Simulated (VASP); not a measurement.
# Mo2N (R-3m) in VASP: a series of runs

Runs on Mo2N. Level: PBEsol. Tasks: single point.

All numbers are computed with VASP 6.6.1; they aren't measurements. Logs are shortened: lines on timing, memory, paths and dates and some standing lists are left out, and cuts for length are marked.

### Step 1. Starting point

It takes space group R-3m (No. 166, trigonal). The conventional cell has a = 2.882 Å, b = 2.882 Å, c = 15.006 Å, α = 90.00°, β = 90.00°, γ = 120.00°. Mo (site symmetry 3m) is surrounded by 3 N at 2.15 Å. Around N (site symmetry -3m) lie 6 Mo at 2.15 Å.

The cell comes from a database or a generator and needn't be the stable form of this composition.

### Step 2. Single point, PBEsol

File INCAR:

```
SYSTEM = Mo2N
PREC     = Accurate       ! precision mode
ENCUT    = 520            ! plane-wave cutoff, eV
EDIFF    = 1E-6           ! SCF threshold, eV
ISMEAR   = 0              ! smearing method
SIGMA    = 0.01           ! smearing width, eV
LREAL    = .FALSE.        ! projectors in reciprocal space
LASPH    = .TRUE.         ! aspherical terms in the spheres
NELM     = 100            ! most SCF steps
ALGO     = Normal         ! electronic algorithm
ISIF     = 2              ! what is computed and relaxed
LWAVE    = .FALSE.        ! write WAVECAR
LCHARG   = .TRUE.         ! write CHGCAR
GGA      = PS             ! functional
LELF     = .TRUE.         ! ELF
LVHAR    = .TRUE.       
NBANDS   = 24             ! bands
```

File KPOINTS:

```
regular mesh
0
G
  9 9 9
  0 0 0
```

File POSCAR:

```
Mo2N
1.0
    1.4407811828      0.8318354038      5.0020960731
   -1.4407811828      0.8318354038      5.0020960731
    0.0000000000     -1.6636708075      5.0020960731
Mo N
2 1
Direct
    0.2428914800      0.2428914800      0.2428914800
    0.7571085200      0.7571085200      0.7571085200
    0.0000000000      0.0000000000      0.0000000000
```

Potentials or basis: VASP PAW PBE potentials, release 64 (Mo_sv, N).

Started as:

```bash
cat potpaw_PBE.64/Mo_sv/POTCAR potpaw_PBE.64/N/POTCAR > POTCAR
mpirun -np 1 vasp_std > vasp.out
```

OUTCAR:

```text
SYSTEM = Mo2N
   PREC = Accurate
   ENCUT = 520
   EDIFF = 1E-6
   ISMEAR = 0
   LREAL = .FALSE.
   LASPH = .TRUE.
   NELM = 100
   ISIF = 2
   GGA = PS

 ion  position               nearest neighbor table
   1  0.243  0.243  0.243-   3 2.15   3 2.15   3 2.15   2 2.83   2 2.83   2 2.83   2 3.18   2 3.18
                             2 3.18
   2  0.757  0.757  0.757-   3 2.15   3 2.15   3 2.15   1 2.83   1 2.83   1 2.83   1 3.18   1 3.18
                             1 3.18
   3  0.000  0.000  0.000-   2 2.15   2 2.15   1 2.15   1 2.15   2 2.15   1 2.15

  LATTYP: Found a trigonal (rhomboedric) cell.
 ALAT       =     5.2715050678
 COS(alpha) =     0.8505978682

  Lattice vectors:

 A1 = (   1.4407811828,   0.8318354038,   5.0020960731)
 A2 = (  -1.4407811828,   0.8318354038,   5.0020960731)
 A3 = (   0.0000000000,  -1.6636708075,   5.0020960731)

Analysis of symmetry for initial positions (statically):
=====================================================================
 Subroutine PRICEL returns:
 Original cell was already a primitive cell.

 Routine SETGRP: Setting up the symmetry group for a
 trigonal (rhombohedral) supercell.

 Subroutine GETGRP returns: Found 12 space group operations
 (whereof 12 operations were pure point group operations)
 out of a pool of 12 trial point group operations.

The static configuration has the point symmetry D_3d.

Analysis of symmetry for dynamics (positions and initial velocities):
=====================================================================
 Subroutine PRICEL returns:
 Original cell was already a primitive cell.

 Routine SETGRP: Setting up the symmetry group for a
 trigonal (rhombohedral) supercell.

 Subroutine GETGRP returns: Found 12 space group operations
 (whereof 12 operations were pure point group operations)
 out of a pool of 12 trial point group operations.

The dynamic configuration has the point symmetry D_3d.

 Subroutine INISYM returns: Found 12 space group operations
 (whereof 12 operations are pure point group operations),
 and found     1 'primitive' translations

----------------------------------------------------------------------------------------

                                     Primitive cell

  volume of cell :      35.9699

  direct lattice vectors                    reciprocal lattice vectors
     1.440781183  0.831835404  5.002096073     0.347033960  0.200360150  0.066638731
    -1.440781183  0.831835404  5.002096073    -0.347033960  0.200360150  0.066638731
     0.000000000 -1.663670807  5.002096073     0.000000000 -0.400720301  0.066638731

  length of vectors
     5.271505068  5.271505068  5.271505068     0.406223436  0.406223436  0.406223436

  position of ions in fractional coordinates (direct lattice)
     0.242891480  0.242891480  0.242891480
     0.757108520  0.757108520  0.757108520
     0.000000000  0.000000000  0.000000000

  ion indices of the primitive-cell ions
   primitive index   ion index
                 1           1
                 2           2
                 3           3

----------------------------------------------------------------------------------------

 KPOINTS: regular mesh

Automatic generation of k-mesh.
 Grid dimensions read from file:
 generate k-points for:    9    9    9

 Generating k-lattice:

  Cartesian coordinates                     Fractional coordinates (reciprocal lattice)
     0.038559329  0.022262239  0.007404303     0.111111111 -0.000000000 -0.000000000
    -0.038559329  0.022262239  0.007404303    -0.000000000  0.111111111 -0.000000000
     0.000000000 -0.044524478  0.007404303     0.000000000  0.000000000  0.111111111

  Length of vectors
     0.045135937  0.045135937  0.045135937

  Shift w.r.t. Gamma in fractional coordinates (k-lattice)
     0.000000000  0.000000000  0.000000000

 Subroutine IBZKPT returns following result:
 ===========================================

 Found     85 irreducible k-points:

 Following reciprocal coordinates:
            Coordinates               Weight
  0.000000  0.000000  0.000000      1.000000
  0.111111 -0.000000  0.000000      6.000000
  0.222222  0.000000  0.000000      6.000000
  0.333333  0.000000  0.000000      6.000000
  0.444444  0.000000  0.000000      6.000000
  0.111111  0.111111  0.000000      6.000000
[... 16 lines left out ...]
 -0.333333  0.333333  0.000000      6.000000
  0.444444  0.444444 -0.000000      6.000000
 [... further k-points ...]
   k-points           NKPTS =     85   k-points in BZ     NKDIM =     85   number of bands    NBANDS=     24
   number of dos      NEDOS =    301   number of ions     NIONS =      3
   total plane-waves  NPLWV =  64000
   dimension x,y,z NGX =    40 NGY =   40 NGZ =   40
   dimension x,y,z NGXF=    80 NGYF=   80 NGZF=   80
   ions per type =               2   1
   NGX,Y,Z   is equivalent  to a cutoff of  12.61, 12.61, 12.61 a.u.
   NGXF,Y,Z  is equivalent  to a cutoff of  25.23, 25.23, 25.23 a.u.
 SYSTEM =  Mo2N
   PREC   = accura    normal or accurate (medium, high low for compatibility)
   ISTART =      0    job   : 0-new  1-cont  2-samecut
   ICHARG =      2    charge: 1-file 2-atom 10-const
   ISPIN  =      1    spin polarized calculation?
   LNONCOLLINEAR =      F non collinear calculations
   LSORBIT =      F    spin-orbit coupling
   LASPH  =      T    aspherical Exc in radial PAW
   ENCUT  =  520.0 eV  38.22 Ry    6.18 a.u.   9.80  9.80  9.80*2*pi/ulx,y,z
   NELM   =    100;   NELMIN=  2; NELMDL= -5     # of ELM steps
   EDIFF  = 0.1E-05   stopping-criterion for ELM
   LREAL  =      F    real-space projection
   EDIFFG = 0.1E-04   stopping-criterion for IOM
   NSW    =      0    number of steps for IOM
   IBRION =     -1    ionic relax: 0-MD 1-quasi-New 2-CG
   NFREE  =      0    steps in history (QN), initial steepest desc. (CG)
   ISIF   =      2    stress and relaxation
   ISYM   =      2    0-nonsym 1-usesym 2-fastsym
   POTIM  = 0.5000    time-step for ionic-motion
   TEBEG  =    0.0;   TEEND  =   0.0 temperature during run
   PSTRESS=    0.0 pullay stress
   NELECT =      33.0000    total number of electrons
   NUPDOWN=      -1.0000    fix difference up-down
   EMIN   =  10.00;   EMAX   =-10.00  energy-range for DOS
   EFERMI =   0.00;   METHOD = LEGACY
   ISMEAR =     0;   SIGMA  =   0.01  broadening in eV -4-tet -1-fermi 0-gaus
   EFERMI_NEDOS =   21; number of points for ismear=-14 and -15
   IALGO  =     38    algorithm
   IMIX   =      4    mixing-type and parameters
     AMIX     =   0.40;   BMIX     =  1.00
     AMIX_MAG =   1.60;   BMIX_MAG =  1.00
  volume/ion in A,a.u.               =      11.99        80.91
  Fermi-wavevector in a.u.,A,eV,Ry     =   1.590743  3.006068 34.429025  2.530462
  Thomas-Fermi vector in A             =   2.689390
   LORBIT       =      0    0 simple, 1 ext, 2 COOP (PROOUT), +10 PAW based schemes
   GGA     = PS    functional components
   LHFCALC =     F    Hartree Fock is set to
   AEXX    =    0.0000 exact exchange contribution
   IVDW    =     0    specifies the selected vdW correction
   LEPSILON=     F    determine dielectric tensor
   LRPA    =     F    only Hartree local field effects (RPA)
 non-spin polarized calculation
 Gauss-broadening in eV      SIGMA  =   0.01
  energy-cutoff  :      520.00
  volume of cell :       35.97
 maximum number of plane-waves:       991
   NGX = 19   NGY = 19   NGZ = 19

 number of electron      33.0000000 magnetization

 Free energy of the ion-electron system (eV)
  ---------------------------------------------------
  ext. energy  EPLUGINS =         0.00000000
  ---------------------------------------------------
  free energy    TOTEN  =       -33.25959388 eV

  energy without entropy =      -33.25941360  energy(sigma->0) =      -33.25950374

 E-fermi :  12.6129     XC(G=0): -13.7277

 val. band max:       12.6079579291   @ k =  -0.4444  -0.4444   0.1111
 cond. band min:      12.6131088034   @ k =  -0.4444   0.4444   0.0000
 fundamental gap:      0.0051508743
 Fermi energy:        12.6128969685

 k-point     1 :       0.0000    0.0000    0.0000
  band No.  band energies     occupation
      1     -48.7700      2.00000
      2     -48.6273      2.00000
      3     -23.3926      2.00000
      4     -22.4295      2.00000
      5     -22.4101      2.00000
      6     -22.4101      2.00000
[... 16 lines left out ...]
     23      16.2681      0.00000
     24      19.3023      0.00000

 k-point     2 :       0.1111   -0.0000    0.0000
  band No.  band energies     occupation
      1     -48.7513      2.00000
      2     -48.6168      2.00000
      3     -23.3453      2.00000
      4     -22.5432      2.00000
      5     -22.4344      2.00000
      6     -22.4233      2.00000
[... 16 lines left out ...]
     23      16.4632      0.00000
     24      20.4406      0.00000

 k-point     3 :       0.2222    0.0000    0.0000
  band No.  band energies     occupation
      1     -48.7024      2.00000
      2     -48.5915      2.00000
      3     -23.2169      2.00000
      4     -22.8040      2.00000
      5     -22.7090      2.00000
      6     -22.4951      2.00000
[... 16 lines left out ...]
     23      17.0048      0.00000
     24      22.2921      0.00000

 k-point     4 :       0.3333    0.0000    0.0000
  band No.  band energies     occupation
      1     -48.6419      2.00000
      2     -48.5669      2.00000
      3     -23.1039      2.00000
      4     -23.0717      2.00000
      5     -22.9759      2.00000
      6     -22.5629      2.00000
[... 16 lines left out ...]
     23      17.5629      0.00000
     24      22.3927      0.00000

 k-point     5 :       0.4444    0.0000    0.0000
  band No.  band energies     occupation
      1     -48.5942      2.00000
      2     -48.5587      2.00000
      3     -23.2769      2.00000
      4     -23.2372      2.00000
      5     -22.8353      2.00000
      6     -22.6388      2.00000
[... 16 lines left out ...]
     23      18.8386      0.00000
     24      22.0395      0.00000

 k-point     6 :       0.1111    0.1111    0.0000
  band No.  band energies     occupation
      1     -48.7504      2.00000
      2     -48.6177      2.00000
      3     -23.3385      2.00000
      4     -22.5446      2.00000
      5     -22.4411      2.00000
      6     -22.4373      2.00000
[... 16 lines left out ...]
     23      16.6010      0.00000
     24      20.2670      0.00000
[... 379 lines left out ...]
 k-point    21 :       0.4444    0.3333    0.0000
  band No.  band energies     occupation
      1     -48.6104      2.00000
      2     -48.5555      2.00000
      3     -23.2842      2.00000
      4     -23.2168      2.00000
      5     -22.8015      2.00000
      6     -22.6904      2.00000
[... 16 lines left out ...]
     23      18.0621      0.00000
     24      22.0774      0.00000

 k-point    22 :      -0.4444    0.3333    0.0000
  band No.  band energies     occupation
      1     -48.5786      2.00000
      2     -48.5495      2.00000
      3     -23.2731      2.00000
      4     -23.1809      2.00000
      5     -22.8934      2.00000
      6     -22.7157      2.00000
[... 16 lines left out ...]
     23      20.2046      0.00000
     24      22.1367      0.00000

 k-point    23 :      -0.3333    0.3333    0.0000
  band No.  band energies     occupation
      1     -48.5566      2.00000
      2     -48.5566      2.00000
      3     -23.1590      2.00000
      4     -23.0725      2.00000
      5     -23.0635      2.00000
      6     -22.8775      2.00000
[... 16 lines left out ...]
     23      21.5549      0.00000
     24      22.7350      0.00000

 k-point    24 :       0.4444    0.4444   -0.0000
  band No.  band energies     occupation
      1     -48.6014      2.00000
      2     -48.5513      2.00000
      3     -23.3972      2.00000
      4     -23.2921      2.00000
      5     -22.7725      2.00000
      6     -22.6609      2.00000
[... 16 lines left out ...]
     23      17.8439      0.00000
     24      21.2890      0.00000

 [... further k-points ...]
[... 5 lines left out ...]
  --------------------------------------------------------------------------------------
  -------------------------------------------------------------------------------------
  Total       -1.2258075     -1.2258075     -1.9391522      0.0000000     -0.0000000      0.0000000
  in kB      -54.6001911    -54.6001912    -86.3741478      0.0000000     -0.0000000      0.0000000
  external PRESSURE =     -65.1915100 kB  Pullay stress =       0.0000000 kB

 VOLUME and BASIS-vectors are now :
 -----------------------------------------------------------------------------
  energy-cutoff  :      520.00
  volume of cell :       35.97
      direct lattice vectors                 reciprocal lattice vectors
     1.440781183  0.831835404  5.002096073     0.347033960  0.200360150  0.066638731
    -1.440781183  0.831835404  5.002096073    -0.347033960  0.200360150  0.066638731
     0.000000000 -1.663670807  5.002096073     0.000000000 -0.400720301  0.066638731

 POSITION                                       TOTAL-FORCE (eV/Angst)
 -----------------------------------------------------------------------------------
      0.00000      0.00000      3.64490         0.000000      0.000000      0.305816
      0.00000      0.00000     11.36139         0.000000     -0.000000     -0.305816
      0.00000      0.00000      0.00000        -0.000000      0.000000      0.000000
 -----------------------------------------------------------------------------------
    total drift:                                0.000000     -0.000000      0.000000

  FREE ENERGIE OF THE ION-ELECTRON SYSTEM (eV)
  ---------------------------------------------------
  free  energy   TOTEN  =       -33.2595938763 eV

  energy  without entropy=      -33.2594136000  energy(sigma->0) =      -33.25950374
```

Wall time 96 s (1 thread of AMD EPYC 9R45 (Zen 5), shared host); peak memory 0.24 GiB.

Results:

```
Free energy            : -33.2596 eV
Pressure               : -6.5 GPa
Largest force          : 0.306 eV/Å
Band gap on the k mesh : none (metal or under the smearing width)
```

Forces in eV/Å, atoms in the order of the input:
```
Mo   0.000  0.000  0.306
Mo   0.000  0.000 -0.306
N    0.000  0.000  0.000
```

Levels at points of the mesh, in eV from the Fermi level:
```csv
k point,band 15,band 16,band 17,band 18,band 19,band 20
"(0.00, 0.00, 0.00)",-1.46,-1.46,-0.44,0.48,0.48,0.96
```

Caveat: the PAW data sets were made with another functional, which shifts forces and pressure a little.

### Step 3. Single point, PBEsol

File INCAR:

```
SYSTEM = Mo2N
PREC = Accurate ; ENCUT = 520
EDIFF = 1E-6 ; ISMEAR = 0
SIGMA = 0.05 ; LREAL = .False.
LASPH = .True. ; NELM = 100
ALGO = Normal ; ISIF = 2
LWAVE = .False. ; LCHARG = .False.
GGA = PS ; NBANDS = 24
```

File KPOINTS:

```
Automatic mesh
0
Gamma
  9 9 9
  0 0 0
```

POSCAR is that of step 2.

Potentials or basis: VASP PAW PBE potentials, release 64 (Mo_sv, N).

Started as:

```bash
cat potpaw_PBE.64/Mo_sv/POTCAR potpaw_PBE.64/N/POTCAR > POTCAR
mpirun -np 1 vasp_std > vasp.out
```

It took 83 s on 1 thread of AMD EPYC 9R45 (Zen 5), shared host; peak memory 0.24 GiB.

It converged, with:

| Quantity | Value |
| --- | --- |
| Free energy | -33.2607 eV |
| Pressure | -6.5 GPa |
| Largest force | 0.299 eV/Å |
| Band gap on the k mesh | none (metal or under the smearing width) |

Forces in eV/Å, atoms in the order of the input:
```
Mo   0.000  0.000  0.299
Mo   0.000  0.000 -0.299
N    0.000  0.000  0.000
```

Stress tensor (GPa, compression positive):
```
-5.42  0.00  0.00
 0.00 -5.42  0.00
 0.00  0.00 -8.68
```

Levels at points of the mesh, in eV from the Fermi level:
```tsv
k point	band 13	band 14	band 15	band 16	band 17	band 18	band 19	band 20	band 21	band 22
(0.00, 0.00, 0.00)	-4.07	-1.78	-1.46	-1.46	-0.44	0.48	0.48	0.96	0.96	3.66
```

Caveat: the PAW data sets were made with another functional, which shifts forces and pressure a little.

(Part 1 of 2 ends here.)
